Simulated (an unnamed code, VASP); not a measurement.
## Ta2O5 (amorphous TaO2.50) in two plane-wave programs

Wanted: the spread between two codes on one cell, functional and k mesh. Of the first pair: The structure shown is the start of the unnamed-code relaxation below; VASP solves that cell, so the two are compared at the walk's first step.

Method: plane waves, with VASP 6.6.1 beside it; PBE, in the unnamed code.

**1. The structure**

The cell holds 84 atoms: 24 Ta and 60 O. Its edges and angles: a = 10.694 Å, b = 10.694 Å, c = 10.694 Å, α = 90.0°, β = 90.0°, γ = 90.0°. 84 atoms (24 Ta, 60 O) packed at random and pushed apart as soft spheres at 7.2 g/cm^3; MD (Langevin at fixed volume unless said) with the MACE-MP-0b2 small potential (Batatia et al., arXiv:2401.00096), steps of 2 fs: 0.7 ps at 3200 K, 3200 to 1920 K in 0.7 ps, 1920 to 300 K in 2 ps; then atoms relaxed.

**2. The unnamed code: relaxation, PBE**

The unnamed code runs on its default PAW (the set named soft_2) files.

The two programs are compared at the cell with which this relaxation starts, whose forces are those of its first step.

The input, input.yaml:

```yaml
crystal:
  lattice:
    - [10.69394, 0.0, 0.0]
    - [0.0, 10.69394, 0.0]
    - [0.0, 0.0, 10.69394]
  atoms:
    - { symbol: Ta, position: [0.50035, 0.60121, 0.26463] }
    - { symbol: Ta, position: [0.57793, 0.43727, 0.57913] }
    - { symbol: Ta, position: [0.71668, 0.24397, 0.0972] }
    - { symbol: Ta, position: [0.42742, 0.36411, 0.09728] }
    - { symbol: Ta, position: [0.73015, 0.81662, 0.16965] }
    - { symbol: Ta, position: [0.01244, 0.88448, 0.99984] }
    - { symbol: Ta, position: [0.95352, 0.48076, 0.18675] }
    - { symbol: Ta, position: [0.17748, 0.13883, 0.05252] }
    - { symbol: Ta, position: [0.95554, 0.16388, 0.84829] }
    - { symbol: Ta, position: [0.66319, 0.88112, 0.44726] }
    - { symbol: Ta, position: [0.31396, 0.28349, 0.54772] }
    - { symbol: Ta, position: [0.12845, 0.61213, 0.93287] }
    - { symbol: Ta, position: [0.918, 0.50001, 0.69597] }
    - { symbol: Ta, position: [0.68654, 0.69676, 0.70391] }
    - { symbol: Ta, position: [0.94634, 0.72826, 0.44879] }
    - { symbol: Ta, position: [0.41061, 0.73607, 0.51884] }
    - { symbol: Ta, position: [0.26096, 0.93966, 0.84785] }
    - { symbol: Ta, position: [0.06112, 0.19476, 0.36847] }
    - { symbol: Ta, position: [0.45362, 0.23088, 0.83791] }
    - { symbol: Ta, position: [0.82261, 0.14625, 0.60599] }
    - { symbol: Ta, position: [0.17436, 0.88483, 0.51752] }
    - { symbol: Ta, position: [0.46995, 0.68987, 0.97869] }
    - { symbol: Ta, position: [0.60217, 0.22044, 0.37641] }
    - { symbol: Ta, position: [0.68626, 0.98892, 0.89406] }
    - { symbol: O, position: [0.775, 0.73732, 0.5495] }
    - { symbol: O, position: [0.62211, 0.91107, 0.26401] }
    - { symbol: O, position: [0.0215, 0.36202, 0.28774] }
    - { symbol: O, position: [0.44285, 0.72949, 0.15739] }
    - { symbol: O, position: [0.88387, 0.98841, 0.9131] }
    - { symbol: O, position: [0.69068, 0.06841, 0.05593] }
    - { symbol: O, position: [0.34416, 0.88315, 0.44314] }
    - { symbol: O, position: [0.57043, 0.72189, 0.39285] }
    - { symbol: O, position: [0.01127, 0.83046, 0.58551] }
    - { symbol: O, position: [0.54325, 0.26965, 0.20318] }
    - { symbol: O, position: [0.32094, 0.09367, 0.93194] }
    - { symbol: O, position: [0.39835, 0.83813, 0.89961] }
    - { symbol: O, position: [0.41925, 0.22194, 0.42552] }
    - { symbol: O, position: [0.58143, 0.42855, 0.39868] }
    - { symbol: O, position: [0.53843, 0.06633, 0.83496] }
    - { symbol: O, position: [0.35574, 0.35181, 0.92755] }
    - { symbol: O, position: [0.38306, 0.43688, 0.57573] }
    - { symbol: O, position: [0.9841, 0.11063, 0.67571] }
    - { symbol: O, position: [0.82217, 0.83026, 0.35262] }
    - { symbol: O, position: [0.91055, 0.18846, 0.44803] }
    - { symbol: O, position: [0.97035, 0.56572, 0.54273] }
    - { symbol: O, position: [0.14698, 0.79567, 0.87655] }
    - { symbol: O, position: [0.521, 0.52497, 0.06817] }
    - { symbol: O, position: [0.55854, 0.83908, 0.59521] }
    - { symbol: O, position: [0.85239, 0.23245, 0.98324] }
    - { symbol: O, position: [0.53496, 0.61028, 0.61536] }
    - { symbol: O, position: [0.8388, 0.63038, 0.78812] }
    - { symbol: O, position: [0.57841, 0.64573, 0.84755] }
    - { symbol: O, position: [0.36881, 0.62186, 0.38988] }
    - { symbol: O, position: [0.08805, 0.49889, 0.06642] }
    - { symbol: O, position: [0.06722, 0.13848, 0.19784] }
    - { symbol: O, position: [0.59026, 0.05485, 0.42899] }
    - { symbol: O, position: [0.68661, 0.65102, 0.20073] }
    - { symbol: O, position: [0.15369, 0.30336, 0.48169] }
    - { symbol: O, position: [0.93677, 0.61323, 0.2959] }
    - { symbol: O, position: [0.74719, 0.19435, 0.26934] }
    - { symbol: O, position: [0.64035, 0.83365, 0.00971] }
    - { symbol: O, position: [0.37189, 0.46253, 0.23065] }
    - { symbol: O, position: [0.89676, 0.88527, 0.13301] }
    - { symbol: O, position: [0.71248, 0.85386, 0.78023] }
    - { symbol: O, position: [0.07479, 0.52704, 0.79174] }
    - { symbol: O, position: [0.54614, 0.32657, 0.72325] }
    - { symbol: O, position: [0.09364, 0.03161, 0.88379] }
    - { symbol: O, position: [0.16179, 0.94718, 0.08043] }
    - { symbol: O, position: [0.29573, 0.23569, 0.13788] }
    - { symbol: O, position: [0.10284, 0.78516, 0.37922] }
    - { symbol: O, position: [0.76478, 0.12625, 0.78053] }
    - { symbol: O, position: [0.24598, 0.96391, 0.67928] }
    - { symbol: O, position: [0.30668, 0.61464, 0.9523] }
    - { symbol: O, position: [0.2606, 0.73133, 0.60941] }
    - { symbol: O, position: [0.77752, 0.99133, 0.5505] }
    - { symbol: O, position: [0.90946, 0.3242, 0.73288] }
    - { symbol: O, position: [0.57467, 0.28049, 0.9798] }
    - { symbol: O, position: [0.73706, 0.49736, 0.63616] }
    - { symbol: O, position: [0.08919, 0.24998, 0.94386] }
    - { symbol: O, position: [0.98651, 0.70435, 0.00357] }
    - { symbol: O, position: [0.68859, 0.26745, 0.53561] }
    - { symbol: O, position: [0.13856, 0.04892, 0.44329] }
    - { symbol: O, position: [0.79989, 0.41128, 0.13768] }
    - { symbol: O, position: [0.3281, 0.20404, 0.70412] }
kpoints:
  mp_grid: { grid: [1, 1, 1] }
hamiltonian:
  xc: pbe
scf:
  occupations: { method: fermi_dirac, width: 0.025 }
output:
  forces: true
relax:
  f_tol: 0.04
  max_steps: 250
  cell: {}
```

The run is started by

```console
$ dft run input.yaml --threads 4 --pin off --max-ram 8192MiB --backend cpu --events-out ev --progress --plain --runs-dir out
```

Numbers of over 12 decimals in the logs are rounded to 6 here.

Log:

```text
Engine: dft, aarch64-unknown-linux-gnu
Pseudopotentials: kind: paw
Pseudopotential: Ta, paw, valence charge 13, recommended cutoff 420 eV (normal), Ta.paw
Pseudopotential: O, paw, valence charge 6, recommended cutoff 420 eV (normal), O.paw
Functional definition: PBE
  parameter kappa = 0.804
  parameter beta = 0.066725
  exchange = pbe_x(kappa = kappa, mu = beta*pi^2/3)
  correlation = pbe_c(beta = beta)
Crystal: 84 atoms, lattice volume = 1222.963 Å³
Basis set: ecut = 420 eV, 23847 PW (Γ), exchange–correlation on 144×144×144 points (8 copies of the dense FFT grid, shifted against one another)
Bands: 420, of which v1, the nominal top of the filled ones, is band 336 counted from 1 (335 counted from 0)
Symmetry: 1 space group operations
Space group: P1 (ITA 1), of the structure as read, at distance tolerance 1.1e-4 Å
k-points: 1
Non-local potential: Ta, projectors of the file, l = 0: 3, l = 1: 2, l = 2: 2, l = 3: 1
Non-local potential: O, projectors of the file, l = 0: 2, l = 1: 2, l = 2: 1
PAW form: soft (Blöchl's): semilocal exchange-correlation on the pseudo side does not see the compensation charge
PAW one-centre angular grid: Ta, 590 points (default); XC on 64 Gauss nodes
PAW one-centre angular grid: O, 110 points (default); XC on 64 Gauss nodes
Initial density: superposition of atomic densities (neutral atoms: chi_scale 0, normalization atom), corrected by the library's trained network
Initial wavefunctions: pseudopotential atomic-orbital guess
Functional: x = pbe(κ = 0.804, μ = 0.219515), c = pbe(β = 0.066725)
SCF iter   1: F=—  HF=-272497.764365 eV  |F-HF|=—  |Δ(HF+E_count)|=         —  Δρ=5.11e-3  dr2=2.53e-1  ethr=1.77e-3  ⟨swp⟩=6.0  Hψ=1534  notcnv=0  defer=48
preconditioner: auto → Resta (q_TF=auto, 2.469 Å⁻¹)  ε∞=5.3  [insulator: Δε(μ)=2.937 eV  Ē_g=11.271 eV  σ=0.025 eV  W_gap=1.00  n_scr=304 (ndim 8)  ℏωp=23.3 eV  f_vac=0.182  D(μ)=0.00/eV (n_scr^D=0)  ε∞_Penn≈5.3]
SCF iter   2: F=—  HF=-272497.740483 eV  |F-HF|=—  |Δ(HF+E_count)|=   2.39e-2  Δρ=2.59e-3  dr2=5.11e-2  ethr=3.76e-5  ⟨swp⟩=2.0  Hψ=609  notcnv=0  defer=76
SCF iter   3: F=—  HF=-272497.743879 eV  |F-HF|=—  |Δ(HF+E_count)|=   3.40e-3  Δρ=1.18e-3  dr2=1.73e-2  ethr=7.60e-6  ⟨swp⟩=2.0  Hψ=535  notcnv=0  defer=76
SCF iter   4: F=—  HF=-272497.743654 eV  |F-HF|=—  |Δ(HF+E_count)|=   2.25e-4  Δρ=2.86e-4  dr2=1.29e-3  ethr=2.57e-6  ⟨swp⟩=2.0  Hψ=528  notcnv=0  defer=76
SCF iter   5: F=—  HF=-272497.743980 eV  |F-HF|=—  |Δ(HF+E_count)|=   3.26e-4  Δρ=1.86e-4  dr2=4.50e-4  ethr=1.91e-7  ⟨swp⟩=2.0  Hψ=530  notcnv=0  defer=76
SCF iter   6: F=—  HF=-272497.744001 eV  |F-HF|=—  |Δ(HF+E_count)|=   2.09e-5  Δρ=8.21e-5  dr2=9.05e-5  ethr=6.70e-8  ⟨swp⟩=2.0  Hψ=556  notcnv=0  defer=76
SCF iter   7: F=—  HF=-272497.746080 eV  |F-HF|=—  |Δ(HF+E_count)|=   2.08e-3  Δρ=2.33e-5  dr2=8.96e-6  ethr=1.35e-8  ⟨swp⟩=2.0  Hψ=696  notcnv=0  defer=76
SCF iter   8: F=—  HF=-272497.746087 eV  |F-HF|=—  |Δ(HF+E_count)|=   6.82e-6  Δρ=1.99e-5  dr2=4.67e-6  ethr=1.33e-9  ⟨swp⟩=2.0  Hψ=584  notcnv=0  defer=76
SCF iter   9: F=—  HF=-272497.746087 eV  |F-HF|=—  |Δ(HF+E_count)|=   5.17e-8  Δρ=4.67e-6  dr2=3.24e-7  ethr=6.95e-10  ⟨swp⟩=2.0  Hψ=584  notcnv=0  defer=76
SCF iter  10: F=-272497.746087 eV  HF=-272497.746087 eV  |F-HF|=1.16e-8  |Δ(HF+E_count)|=   2.12e-7  Δρ=2.00e-6  dr2=6.60e-8  ethr=1.49e-11  ⟨swp⟩=4.0  Hψ=1248  notcnv=0
SCF 1 converged in 10 iterations: F = -272497.746087 eV  dr2 = 6.60e-8
  greatest PAW one-centre occupation: 1.000 electrons in one spin orbital (limit 2), on the Ta atom at site 10 (counted from 0), in its partial waves of l = 0
relax step   1: F+E_penalty+E_count = -272497.74608697 eV  Δ(F+E_penalty+E_count) = +0.000e0 eV  max|allowed force component| = 6.056e-1 eV/Å  Δτ_max = 0.0000 Å  P = +0.585 GPa  Ω = 1222.963 Å³  (10 SCF iters, dr2 threshold 1.00e-7 eV, accepted)
Crystal: 84 atoms, lattice volume = 1252.295 Å³
Basis set: ecut = 420 eV, 24443 PW (Γ), exchange–correlation on 144×144×144 points (8 copies of the dense FFT grid, shifted against one another)
Initial density: handed on by an earlier stage of this run
Initial wavefunctions: those handed on with the density
iter 1 solved again at ethr=1.18e-4 eV; its pass at ethr=3.10e-3 eV (dr2=7.96e-1 eV) is discarded
SCF iter   1: F=—  HF=-272498.281076 eV  |F-HF|=—  |Δ(HF+E_count)|=         —  Δρ=1.19e-2  dr2=8.14e-1  ethr=1.18e-4  ⟨swp⟩=8.0  Hψ=2051  notcnv=0
preconditioner: auto → Resta (q_TF=auto, 2.459 Å⁻¹)  ε∞=5.2  [insulator: Δε(μ)=3.018 eV  Ē_g=11.239 eV  σ=0.025 eV  W_gap=1.00  n_scr=314 (ndim 8)  ℏωp=23.0 eV  f_vac=0.201  D(μ)=0.00/eV (n_scr^D=0)  ε∞_Penn≈5.2]
SCF iter   2: F=—  HF=-272498.223569 eV  |F-HF|=—  |Δ(HF+E_count)|=   5.75e-2  Δρ=6.23e-3  dr2=2.16e-1  ethr=1.18e-4  ⟨swp⟩=6.0  Hψ=778  notcnv=0
SCF iter   3: F=—  HF=-272498.244782 eV  |F-HF|=—  |Δ(HF+E_count)|=   2.12e-2  Δρ=3.12e-3  dr2=1.02e-1  ethr=3.21e-5  ⟨swp⟩=7.0  Hψ=791  notcnv=0
[...]
atom  61  O     -0.00509712    -0.00440186    -0.00321711
  atom  62  O     -0.00335246    -0.03435204    -0.01790689
  atom  63  O      0.00893041    -0.00443747    -0.00625892
  atom  64  O     -0.00592999     0.00135500    -0.00222893
  atom  65  O      0.00494808     0.00175145     0.00738914
  atom  66  O      0.00029504     0.00169440    -0.00029708
  atom  67  O      0.01125222     0.00159727     0.00212431
  atom  68  O      0.01394417     0.00633717     0.00368057
  atom  69  O     -0.00614110    -0.00742068     0.00269488
  atom  70  O      0.01406576     0.01906510    -0.00901130
  atom  71  O      0.01408962     0.01215295    -0.01165056
  atom  72  O     -0.00516540    -0.00255926    -0.01283954
  atom  73  O      0.00894382    -0.00338225     0.00337147
  atom  74  O      0.01036247    -0.00204447    -0.00945689
  atom  75  O      0.00685547     0.00931550     0.00172992
  atom  76  O      0.00089705    -0.01558263    -0.00135208
  atom  77  O     -0.01296194     0.00685472    -0.00755228
  atom  78  O      0.00726364     0.00303558    -0.00266481
  atom  79  O      0.01659726     0.00223124     0.01114893
  atom  80  O      0.00339437    -0.00607942     0.00375710
  atom  81  O     -0.00287710     0.01727450    -0.00740347
  atom  82  O     -0.00506645     0.01330457    -0.01230866
  atom  83  O      0.00177502    -0.00910943    -0.00672434
  atom  84  O      0.01193675    -0.00288447     0.02257692
  max |Σ_I F_I| component: 6.97e-6 eV/Å
--- Stress (GPa, compression-positive) ---
       -0.008219       0.000623       0.011154
        0.000623       0.004328      -0.013654
        0.011154      -0.013654       0.005795
  P = ⅓ Tr σ = 0.0006 GPa (0.006 kbar)
--- Relaxed structure (20 steps of the walk, 18 accepted, 3 SCFs on fresh bases) ---
  F+E_penalty+E_count = -272499.45979095 eV   max|allowed force component| = 3.696e-2 eV/Å   (the final SCF, on the basis selected at the relaxed cell)
  cell:  # Å, volume = 1262.6542 Å³
    - [10.839824, -0.179667, -0.190277]
    - [-0.179667, 10.592222, 0.237414]
    - [-0.190277, 0.237414, 11.008637]
  atoms:
    - { symbol: Ta, position: [0.495494, 0.628277, 0.244608] }
    - { symbol: Ta, position: [0.591052, 0.423797, 0.582029] }
    - { symbol: Ta, position: [0.715845, 0.234311, 0.095286] }
    - { symbol: Ta, position: [0.441963, 0.367883, 0.092987] }
    - { symbol: Ta, position: [0.712151, 0.860604, 0.161366] }
    - { symbol: Ta, position: [0.00473768, 0.893517, 1.007942] }
    - { symbol: Ta, position: [0.948084, 0.475348, 0.200186] }
    - { symbol: Ta, position: [0.175063, 0.146248, 0.050176] }
    - { symbol: Ta, position: [0.944525, 0.177120, 0.846239] }
    - { symbol: Ta, position: [0.680956, 0.876006, 0.450928] }
    - { symbol: Ta, position: [0.335170, 0.244998, 0.526163] }
    - { symbol: Ta, position: [0.123749, 0.622710, 0.958442] }
    - { symbol: Ta, position: [0.910374, 0.521441, 0.718861] }
    - { symbol: Ta, position: [0.673012, 0.697960, 0.698268] }
    - { symbol: Ta, position: [0.937678, 0.715876, 0.450349] }
    - { symbol: Ta, position: [0.416955, 0.727368, 0.501875] }
    - { symbol: Ta, position: [0.245125, 0.949041, 0.837586] }
    - { symbol: Ta, position: [0.063024, 0.176266, 0.367522] }
    - { symbol: Ta, position: [0.447082, 0.230399, 0.838185] }
    - { symbol: Ta, position: [0.813525, 0.116229, 0.591586] }
    - { symbol: Ta, position: [0.178239, 0.858620, 0.510297] }
    - { symbol: Ta, position: [0.468134, 0.705494, 0.964149] }
    - { symbol: Ta, position: [0.623763, 0.229474, 0.376395] }
    - { symbol: Ta, position: [0.687505, 0.990850, 0.885754] }
    - { symbol: O, position: [0.765300, 0.717236, 0.543630] }
    - { symbol: O, position: [0.629597, 0.937991, 0.281507] }
    - { symbol: O, position: [0.00113843, 0.350708, 0.303560] }
    - { symbol: O, position: [0.428349, 0.749119, 0.140241] }
    - { symbol: O, position: [0.877032, 0.990191, 0.911186] }
    - { symbol: O, position: [0.691189, 0.048149, 0.064786] }
    - { symbol: O, position: [0.349692, 0.882809, 0.444650] }
    - { symbol: O, position: [0.568168, 0.729589, 0.386464] }
    - { symbol: O, position: [0.016923, 0.811306, 0.579428] }
    - { symbol: O, position: [0.556097, 0.272763, 0.202915] }
    - { symbol: O, position: [0.311316, 0.102990, 0.922749] }
    - { symbol: O, position: [0.381567, 0.848829, 0.880331] }
    - { symbol: O, position: [0.450496, 0.184565, 0.421410] }
    - { symbol: O, position: [0.604157, 0.412772, 0.404930] }
    - { symbol: O, position: [0.539669, 0.075447, 0.849660] }
    - { symbol: O, position: [0.373183, 0.361002, 0.920092] }
    - { symbol: O, position: [0.404431, 0.400683, 0.543305] }
    - { symbol: O, position: [0.973243, 0.138502, 0.682276] }
    - { symbol: O, position: [0.827871, 0.834765, 0.358620] }
    - { symbol: O, position: [0.916658, 0.149377, 0.447762] }
    - { symbol: O, position: [0.958151, 0.558173, 0.560077] }
    - { symbol: O, position: [0.133304, 0.810633, 0.891653] }
    - { symbol: O, position: [0.518271, 0.546083, 0.054473] }
    - { symbol: O, position: [0.565129, 0.828695, 0.587057] }
[...]
- { symbol: O, position: [0.573857, 0.279481, 0.986126] }
    - { symbol: O, position: [0.728474, 0.500024, 0.669908] }
    - { symbol: O, position: [0.076835, 0.257404, 0.954807] }
    - { symbol: O, position: [0.990140, 0.712742, 0.030497] }
    - { symbol: O, position: [0.707720, 0.270729, 0.543413] }
    - { symbol: O, position: [0.144201, 0.030640, 0.434498] }
    - { symbol: O, position: [0.803061, 0.404300, 0.128700] }
    - { symbol: O, position: [0.340069, 0.190854, 0.691993] }
```

Elapsed: 4.7 min, on 4 threads of Arm Neoverse V2, shared host; peak memory 1.7 GiB.

Reading the cycles: dr2 is the Hartree energy of the density residual (eV), the measure of convergence; HF is the Harris–Foulkes estimate of the energy, which meets the free energy F at convergence.

(Continued in part 2 of 2.)

[Lines on the potential files, build, host, timing and source positions are cut from VASP's logs without a mark.]

[Logs are printed without paths, hosts, clocks, repeated set-up lines and the standing remarks that a program may print on its own settings, such as how far it seeks lower states.]

[Hosts, paths, dates, database ids (printed as entryN), source tags and the programs' standing remarks are cut or masked in the printed files.]

[VASP runs that did not converge can be left out without a line of their own.]
